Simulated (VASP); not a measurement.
# MgS (Niningerite) (Fm-3m) in VASP: a series of runs

Runs on MgS (Niningerite). Level: r2SCAN. Tasks: single point.

Everything below comes from runs of VASP 6.6.1. Logs are shortened: lines on timing, memory, paths and dates and some standing lists are left out, and cuts for length are marked.

### 1 The crystal as given

The structure is cubic, space group Fm-3m (No. 225). The conventional cell has a = 5.135 Å, b = 5.135 Å, c = 5.135 Å, α = 90.00°, β = 90.00°, γ = 90.00°. Mg (site symmetry m-3m) has 6 S at 2.57 Å as nearest neighbours. S (site symmetry m-3m) has 6 Mg at 2.57 Å as nearest neighbours.

### 2 Single point, r2SCAN

File POSCAR:

```
MgS
1.0
    0.0000000000      2.5676059978      2.5676059978
    2.5676059978      0.0000000000      2.5676059978
    2.5676059978      2.5676059978      0.0000000000
Mg S
1 1
Direct
    0.0000000000      0.0000000000      0.0000000000
    0.5000000000      0.5000000000      0.5000000000
```

File INCAR.step1:

```
PREC = Accurate ; ENCUT = 520
ISMEAR = 0 ; SIGMA = 0.01
LREAL = False ; LASPH = True
NELM = 60 ; NBANDS = 11
GGA = PE ; ALGO = Normal
EDIFF = 1E-4 ; LWAVE = True
LCHARG = False
```

File INCAR.step2:

```
PREC = Accurate ; ENCUT = 520
EDIFF = 1E-6 ; ISMEAR = 0
SIGMA = 0.01 ; LREAL = False
LASPH = True ; NELM = 60
ALGO = Normal ; ISIF = 2
LWAVE = False ; LCHARG = True
METAGGA = R2SCAN ; LMIXTAU = True
LELF = True ; LVHAR = True
NBANDS = 11 ; ISTART = 1
```

File KPOINTS:

```
Automatic mesh
0
Gamma
  6 6 6
```

Potentials or basis: VASP PAW PBE potentials, release 64 (Mg, S).

Run with:

```sh
> cat potpaw_PBE.64/Mg/POTCAR potpaw_PBE.64/S/POTCAR > POTCAR
> cp INCAR.step1 INCAR
> mpirun -np 1 vasp_std > vasp.out
> cp INCAR.step2 INCAR
> mpirun -np 1 vasp_std > vasp.out
```

OUTCAR:

```text
PREC = Accurate
   ENCUT = 520
   EDIFF = 1E-6
   ISMEAR = 0
   LREAL = False
   LASPH = True
   NELM = 60
   ISIF = 2
   METAGGA = R2SCAN
   ISTART = 1

 ion  position               nearest neighbor table
   1  0.000  0.000  0.000-   2 2.57   2 2.57   2 2.57   2 2.57   2 2.57   2 2.57
   2  0.500  0.500  0.500-   1 2.57   1 2.57   1 2.57   1 2.57   1 2.57   1 2.57

  LATTYP: Found a face centered cubic cell.
 ALAT       =     5.1352119956

  Lattice vectors:

 A1 = (   0.0000000000,   2.5676059978,   2.5676059978)
 A2 = (   2.5676059978,   0.0000000000,   2.5676059978)
 A3 = (   2.5676059978,   2.5676059978,   0.0000000000)

Analysis of symmetry for initial positions (statically):
=====================================================================
 Subroutine PRICEL returns:
 Original cell was already a primitive cell.

 Routine SETGRP: Setting up the symmetry group for a
 face centered cubic supercell.

 Subroutine GETGRP returns: Found 48 space group operations
 (whereof 48 operations were pure point group operations)
 out of a pool of 48 trial point group operations.

The static configuration has the point symmetry O_h .

Analysis of symmetry for dynamics (positions and initial velocities):
=====================================================================
 Subroutine PRICEL returns:
 Original cell was already a primitive cell.

 Routine SETGRP: Setting up the symmetry group for a
 face centered cubic supercell.

 Subroutine GETGRP returns: Found 48 space group operations
 (whereof 48 operations were pure point group operations)
 out of a pool of 48 trial point group operations.

The dynamic configuration has the point symmetry O_h .

 Subroutine INISYM returns: Found 48 space group operations
 (whereof 48 operations are pure point group operations),
 and found     1 'primitive' translations

----------------------------------------------------------------------------------------

                                     Primitive cell

  volume of cell :      33.8544

  direct lattice vectors                    reciprocal lattice vectors
     0.000000000  2.567605998  2.567605998    -0.194733927  0.194733927  0.194733927
     2.567605998  0.000000000  2.567605998     0.194733927 -0.194733927  0.194733927
     2.567605998  2.567605998  0.000000000     0.194733927  0.194733927 -0.194733927

  length of vectors
     3.631143225  3.631143225  3.631143225     0.337289056  0.337289056  0.337289056

  position of ions in fractional coordinates (direct lattice)
     0.000000000  0.000000000  0.000000000
     0.500000000  0.500000000  0.500000000

  ion indices of the primitive-cell ions
   primitive index   ion index
                 1           1
                 2           2

----------------------------------------------------------------------------------------

 KPOINTS: Automatic mesh

Automatic generation of k-mesh.
 Grid dimensions read from file:
 generate k-points for:    6    6    6

 Generating k-lattice:

  Cartesian coordinates                     Fractional coordinates (reciprocal lattice)
    -0.032455655  0.032455655  0.032455655     0.166666667  0.000000000  0.000000000
     0.032455655 -0.032455655  0.032455655     0.000000000  0.166666667  0.000000000
     0.032455655  0.032455655 -0.032455655     0.000000000  0.000000000  0.166666667

  Length of vectors
     0.056214843  0.056214843  0.056214843

  Shift w.r.t. Gamma in fractional coordinates (k-lattice)
     0.000000000  0.000000000  0.000000000

 Subroutine IBZKPT returns following result:
 ===========================================

 Found     16 irreducible k-points:

 Following reciprocal coordinates:
            Coordinates               Weight
  0.000000  0.000000  0.000000      1.000000
  0.166667  0.000000  0.000000      8.000000
  0.333333  0.000000  0.000000      8.000000
  0.500000  0.000000  0.000000      4.000000
  0.166667  0.166667  0.000000      6.000000
  0.333333  0.166667  0.000000     24.000000
[... 8 lines left out ...]
 -0.333333  0.333333  0.166667     24.000000
 -0.333333  0.500000  0.166667     12.000000
   k-points           NKPTS =     16   k-points in BZ     NKDIM =     16   number of bands    NBANDS=     11
   number of dos      NEDOS =    301   number of ions     NIONS =      2
   total plane-waves  NPLWV =  21952
   dimension x,y,z NGX =    28 NGY =   28 NGZ =   28
   dimension x,y,z NGXF=    56 NGYF=   56 NGZF=   56
   ions per type =               1   1
   NGX,Y,Z   is equivalent  to a cutoff of  12.82, 12.82, 12.82 a.u.
   NGXF,Y,Z  is equivalent  to a cutoff of  25.64, 25.64, 25.64 a.u.
 SYSTEM =  unknown system
   PREC   = accura    normal or accurate (medium, high low for compatibility)
   ISTART =      1    job   : 0-new  1-cont  2-samecut
   ICHARG =      0    charge: 1-file 2-atom 10-const
   ISPIN  =      1    spin polarized calculation?
   LNONCOLLINEAR =      F non collinear calculations
   LSORBIT =      F    spin-orbit coupling
   LASPH  =      T    aspherical Exc in radial PAW
   ENCUT  =  520.0 eV  38.22 Ry    6.18 a.u.   6.75  6.75  6.75*2*pi/ulx,y,z
   NELM   =     60;   NELMIN=  2; NELMDL=  0     # of ELM steps
   EDIFF  = 0.1E-05   stopping-criterion for ELM
   LREAL  =      F    real-space projection
   EDIFFG = 0.1E-04   stopping-criterion for IOM
   NSW    =      0    number of steps for IOM
   IBRION =     -1    ionic relax: 0-MD 1-quasi-New 2-CG
   NFREE  =      0    steps in history (QN), initial steepest desc. (CG)
   ISIF   =      2    stress and relaxation
   ISYM   =      2    0-nonsym 1-usesym 2-fastsym
   POTIM  = 0.5000    time-step for ionic-motion
   TEBEG  =    0.0;   TEEND  =   0.0 temperature during run
   PSTRESS=    0.0 pullay stress
   NELECT =       8.0000    total number of electrons
   NUPDOWN=      -1.0000    fix difference up-down
   EMIN   =  10.00;   EMAX   =-10.00  energy-range for DOS
   EFERMI =   0.00;   METHOD = LEGACY
   ISMEAR =     0;   SIGMA  =   0.01  broadening in eV -4-tet -1-fermi 0-gaus
   EFERMI_NEDOS =   21; number of points for ismear=-14 and -15
   IALGO  =     38    algorithm
   IMIX   =      4    mixing-type and parameters
     AMIX     =   0.40;   BMIX     =  1.00
     AMIX_MAG =   1.60;   BMIX_MAG =  1.00
  volume/ion in A,a.u.               =      16.93       114.23
  Fermi-wavevector in a.u.,A,eV,Ry     =   1.012123  1.912634 13.937701  1.024392
  Thomas-Fermi vector in A             =   2.145213
   LORBIT       =      0    0 simple, 1 ext, 2 COOP (PROOUT), +10 PAW based schemes
   METAGGA = R2SCAN    functional components
   LHFCALC =     F    Hartree Fock is set to
   AEXX    =    0.0000 exact exchange contribution
   IVDW    =     0    specifies the selected vdW correction
   LEPSILON=     F    determine dielectric tensor
   LRPA    =     F    only Hartree local field effects (RPA)
 non-spin polarized calculation
 Gauss-broadening in eV      SIGMA  =   0.01
  energy-cutoff  :      520.00
  volume of cell :       33.85
 maximum number of plane-waves:       941
   NGX = 13   NGY = 13   NGZ = 13

 number of electron       7.9999998 magnetization

 Free energy of the ion-electron system (eV)
  ---------------------------------------------------
  ext. energy  EPLUGINS =         0.00000000
  ---------------------------------------------------
  free energy    TOTEN  =       -15.49820407 eV

  energy without entropy =      -15.49820407  energy(sigma->0) =      -15.49820407

 E-fermi :   3.9142     XC(G=0): -10.2655

 val. band max:        3.8540478589   @ k =   0.0000   0.0000   0.0000
 cond. band min:       7.3710471580   @ k =   0.5000   0.5000   0.0000
 fundamental gap:      3.5169992991
 Fermi energy:         3.9142328604

 k-point     1 :       0.0000    0.0000    0.0000
  band No.  band energies     occupation
      1      -9.5663      2.00000
      2       3.8540      2.00000
      3       3.8540      2.00000
      4       3.8540      2.00000
      5       8.8098      0.00000
      6      12.3532      0.00000
      7      12.3532      0.00000
      8      12.3532      0.00000
      9      14.8386      0.00000
     10      14.8386      0.00000
     11      17.5047      0.00000

 k-point     2 :       0.1667    0.0000    0.0000
  band No.  band energies     occupation
      1      -9.2779      2.00000
      2       2.2054      2.00000
      3       3.6627      2.00000
      4       3.6627      2.00000
      5       9.7599      0.00000
      6      12.2648      0.00000
      7      12.6769      0.00000
      8      12.6769      0.00000
      9      14.2194      0.00000
     10      14.2194      0.00000
     11      17.6888      0.00000

 k-point     3 :       0.3333    0.0000    0.0000
  band No.  band energies     occupation
      1      -8.5787      2.00000
      2      -0.1651      2.00000
      3       3.3315      2.00000
      4       3.3315      2.00000
      5       9.4181      0.00000
      6      11.8405      0.00000
      7      11.8405      0.00000
      8      14.5677      0.00000
      9      16.1989      0.00000
     10      16.1989      0.00000
     11      16.6996      0.00000

 k-point     4 :       0.5000    0.0000    0.0000
  band No.  band energies     occupation
      1      -8.1288      2.00000
      2      -1.2430      2.00000
      3       3.1855      2.00000
      4       3.1855      2.00000
      5       9.1285      0.00000
      6      11.4005      0.00000
      7      11.4005      0.00000
      8      15.5394      0.00000
      9      17.3385      0.00000
     10      19.1035      0.00000
     11      19.1035      0.00000
[... 127 lines left out ...]
 k-point    14 :       0.5000    0.3333    0.1667
  band No.  band energies     occupation
      1      -8.0980      2.00000
      2      -0.0203      2.00000
      3       1.4990      2.00000
      4       2.5238      2.00000
      5       9.9437      0.00000
      6      11.0644      0.00000
      7      12.0245      0.00000
      8      14.7658      0.00000
      9      16.3808      0.00000
     10      19.9705      0.00000
     11      20.5215      0.00000

 k-point    15 :      -0.3333    0.3333    0.1667
  band No.  band energies     occupation
      1      -7.7902      2.00000
      2      -0.3015      2.00000
      3       0.9496      2.00000
      4       2.1591      2.00000
      5       9.9441      0.00000
      6      11.3284      0.00000
      7      13.3995      0.00000
      8      13.6444      0.00000
      9      17.1951      0.00000
     10      19.2943      0.00000
     11      20.6902      0.00000

 k-point    16 :      -0.3333    0.5000    0.1667
  band No.  band energies     occupation
      1      -7.6745      2.00000
      2      -0.1618      2.00000
      3       1.0837      2.00000
      4       1.5315      2.00000
      5       9.0357      0.00000
      6      10.6308      0.00000
      7      13.9638      0.00000
      8      14.6293      0.00000
      9      19.2605      0.00000
     10      20.3894      0.00000
     11      20.6544      0.00000

------------------------ aborting loop because EDIFF is reached ----------------------------------------

  FORCE on cell =-STRESS in cart. coord.  units (eV):
  Direction    XX          YY          ZZ          XY          YZ          ZX
  --------------------------------------------------------------------------------------
  -------------------------------------------------------------------------------------
  Total        0.6198710      0.6198710      0.6198710      0.0000000      0.0000000      0.0000000
  in kB       29.3357210     29.3357210     29.3357210      0.0000000      0.0000000      0.0000000
  external PRESSURE =      29.3357210 kB  Pullay stress =       0.0000000 kB

 VOLUME and BASIS-vectors are now :
 -----------------------------------------------------------------------------
  energy-cutoff  :      520.00
  volume of cell :       33.85
      direct lattice vectors                 reciprocal lattice vectors
     0.000000000  2.567605998  2.567605998    -0.194733927  0.194733927  0.194733927
     2.567605998  0.000000000  2.567605998     0.194733927 -0.194733927  0.194733927
     2.567605998  2.567605998  0.000000000     0.194733927  0.194733927 -0.194733927

 POSITION                                       TOTAL-FORCE (eV/Angst)
 -----------------------------------------------------------------------------------
      0.00000      0.00000      0.00000        -0.000000      0.000000     -0.000000
      2.56761      2.56761      2.56761         0.000000     -0.000000      0.000000
 -----------------------------------------------------------------------------------
    total drift:                                0.000000      0.000000      0.000000

  FREE ENERGIE OF THE ION-ELECTRON SYSTEM (eV)
  ---------------------------------------------------
  free  energy   TOTEN  =       -15.4982040747 eV

  energy  without entropy=      -15.4982040747  energy(sigma->0) =      -15.49820407
```

Run time: 38 s. Hardware: 1 thread of AMD EPYC 7R13 (Zen 3), shared host; peak memory 0.13 GiB.

What came out:

| Quantity | Value |
| --- | --- |
| Free energy | -15.4982 eV |
| Pressure | 2.9 GPa |
| Band gap on the k mesh | 3.52 eV, indirect (least direct gap 4.96 eV) |

Caveat: the PAW data sets were made with another functional, which shifts forces and pressure a little. A k mesh can miss the band edges.

(Continued in part 2 of 3.)
